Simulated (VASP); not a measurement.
**Hf8Si7Se8 (a cell with a defect): single point with PBE**

The system is Hf8Si7Se8 (a cell with a defect).

```xyz
23
Lattice="7.2236 0.0000 0.0000 0.0000 7.2236 0.0000 0.0000 0.0000 8.2783" Properties=species:S:1:pos:R:3 pbc="T T T"
Hf   -0.0001    1.7481    2.0931
Hf    1.8060   -0.0010    6.1758
Hf   -0.0001    5.4735    2.0931
Hf    1.8626    3.6109    6.1963
Hf    3.6117    1.8047    2.1135
Hf    5.4173   -0.0010    6.1758
Hf    3.6117    5.4170    2.1136
Hf    5.3608    3.6108    6.1963
Si    0.0000   -0.0009   -0.0117
Si    1.7912    1.8195    0.0055
Si    1.7912    5.4021    0.0055
Si    3.6115   -0.0010    0.0055
Si    5.4321    1.8194    0.0056
Si    3.6117    3.6110    0.0228
Si    5.4321    5.4022    0.0055
Se   -0.0001    1.8450    5.2293
Se    1.7897   -0.0009    3.1668
Se   -0.0002    5.3767    5.2292
Se    1.7657    3.6108    3.0601
Se    3.6117    1.8210    5.1226
Se    5.4337   -0.0009    3.1668
Se    3.6117    5.4006    5.1225
Se    5.4576    3.6108    3.0600
```

```json
{"Program": "VASP 6.6.1", "Task": "single point", "Functional": "PBE", "Potentials or basis": "VASP PAW PBE potentials, release 64 (Hf_pv, Si, Se)", "Cutoff": "520 eV", "k mesh": "2 × 2 × 2", "Occupations": "fermi-dirac, width 0.1 eV", "Spin": "no spin polarisation", "Dipole correction": "no", "Further INCAR settings": "LREAL = Auto; ALGO = Fast; EDIFF = 1e-06; NBANDS = 95"}
```

```yaml
Pressure: 0.9 GPa
Largest_force: 0.029 eV/Å
Band_gap_on_the_k_mesh: none (metal or under the smearing width)
```

Forces on the atoms (eV/Å):
```
Hf   0.000  0.001  0.016
Hf   0.000  0.000 -0.017
Hf   0.000 -0.001  0.016
Hf   0.000  0.000 -0.016
Hf   0.000  0.000  0.018
Hf   0.000  0.000 -0.016
Hf   0.000 -0.001  0.018
Hf   0.000  0.000 -0.016
Si  -0.001  0.000  0.005
Si   0.005 -0.005 -0.001
Si   0.005  0.005  0.000
Si   0.001 -0.001  0.004
Si  -0.005 -0.004 -0.001
Si   0.000  0.000 -0.008
Si  -0.005  0.005  0.000
Se   0.000 -0.008  0.023
Se  -0.010 -0.001 -0.024
Se   0.000  0.009  0.022
Se   0.006  0.001 -0.027
Se   0.000  0.006  0.029
Se   0.010 -0.001 -0.024
Se   0.000 -0.007  0.027
Se  -0.006  0.001 -0.027
```

Stress tensor (GPa, compression positive):
```
0.71 0.00 0.00
0.00 0.71 0.00
0.00 0.00 1.39
```

Levels at points of the mesh, in eV from the Fermi level:
| k point | band 75 | band 76 | band 77 | band 78 | band 79 | band 80 | band 81 | band 82 |
| --- | --- | --- | --- | --- | --- | --- | --- | --- |
| (0.00, 0.00, 0.00) | -0.93 | -0.48 | 0.05 | 0.19 | 0.27 | 0.27 | 0.81 | 0.97 |
| (0.50, 0.00, 0.00) | -1.05 | -1.00 | -0.50 | -0.48 | -0.17 | 0.94 | 1.04 | 1.10 |
| (0.00, 0.50, 0.00) | -1.05 | -1.00 | -0.50 | -0.48 | -0.17 | 0.94 | 1.04 | 1.10 |
| (0.50, 0.50, 0.00) | -1.26 | -0.35 | -0.12 | -0.12 | -0.01 | 1.16 | 1.18 | 1.35 |
| (0.00, 0.00, 0.50) | -1.35 | -0.28 | 0.01 | 0.28 | 0.44 | 0.44 | 0.94 | 1.03 |
| (0.50, 0.00, 0.50) | -1.13 | -0.94 | -0.38 | -0.02 | 0.00 | 0.22 | 0.31 | 0.85 |
| (0.00, 0.50, 0.50) | -1.13 | -0.94 | -0.38 | -0.02 | 0.00 | 0.22 | 0.31 | 0.85 |
| (0.50, 0.50, 0.50) | -1.58 | -0.71 | -0.34 | -0.34 | -0.34 | 0.59 | 1.57 | 1.64 |

Run time: 6.4 min on 1 thread of Intel(R) Xeon(R) 6975P-C (Granite Rapids) (shared host), peak memory 0.55 GiB.

Caveat: the k mesh is coarse (spacing up to 0.43 Å⁻¹), so the values aren't converged. The run has no spin-orbit coupling, so splittings on Hf are missing.
